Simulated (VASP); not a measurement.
Set up this calculation in VASP 6.6.1, as the native input.

- Task: work function
- Functional: PBE
- Potentials or basis: VASP PAW PBE potentials, release 64 (Te, Zr_sv, Si, As)
- Cutoff: 520 eV
- k mesh: 7 × 7 × 1
- Occupations: gaussian, width 0.05 eV
- Spin: no spin polarisation
- Dipole correction: yes
- Further INCAR settings: ALGO = Normal; EDIFF = 1e-07

The structure of Zr2SiTe2As lies in POSCAR:

```
Zr2SiTe2As
1.0
    3.7525240000      0.0000000000      0.0000000000
    0.0000000000      3.7525240000      0.0000000000
    0.0000000000      0.0000000000     32.2556187346
Te Zr Si As
4 4 2 2
Direct
    0.0000000000      0.5000000000      0.2325176293
    0.5000000000      0.0000000000      0.4488692917
    0.0000000000      0.5000000000      0.5511307083
    0.5000000000      0.0000000000      0.7674823707
    0.5000000000      0.0000000000      0.2757527869
    0.0000000000      0.5000000000      0.4056341341
    0.5000000000      0.0000000000      0.5943658659
    0.0000000000      0.5000000000      0.7242472131
    0.5000000000      0.5000000000      0.3406934605
    0.5000000000      0.5000000000      0.6593065395
    0.0000000000      0.0000000000      0.3406934605
    0.0000000000      0.0000000000      0.6593065395
```

The cell isn't the ideal one: the (0 0 1) slab of Zr2SiTe2As, cut from the database cell, not relaxed.

The input as run:

INCAR

```
SYSTEM = Zr2SiTe2As
PREC = Accurate
ENCUT = 520
EDIFF = 1E-7
ISMEAR = 0
SIGMA = 0.05
LREAL = .False.
LASPH = .True.
NELM = 60
ALGO = Normal
ISIF = 2
LWAVE = .False.
LCHARG = .True.
LDIPOL = .True.
IDIPOL = 3
DIPOL = 0.5 0.5 0.500
GGA = PE
LELF = .True.
LVHAR = .True.
LVACPOTAV = .True.
```

KPOINTS

```
regular mesh
0
Gamma
  7 7 1
  0 0 0
```

Potentials or basis: VASP PAW PBE potentials, release 64 (Te, Zr_sv, Si, As).

Launch:

```sh
$ cat potpaw_PBE.64/Te/POTCAR potpaw_PBE.64/Zr_sv/POTCAR potpaw_PBE.64/Si/POTCAR potpaw_PBE.64/As/POTCAR > POTCAR
$ mpirun -np 1 vasp_std > vasp.out
```

It gave:

| Property | Result |
| --- | --- |
| Largest force | 0.129 eV/Å |
| Band gap on the k mesh | none (metal or under the smearing width) |
| Work function of the upper face | 4.63 eV |
| Work function of the lower face | 4.63 eV |

Run time: 11 min on 1 thread of Intel(R) Xeon(R) Platinum 8259CL CPU @ 2.50GHz (Skylake/Cascade Lake), with other jobs on the host, peak memory 0.57 GiB.
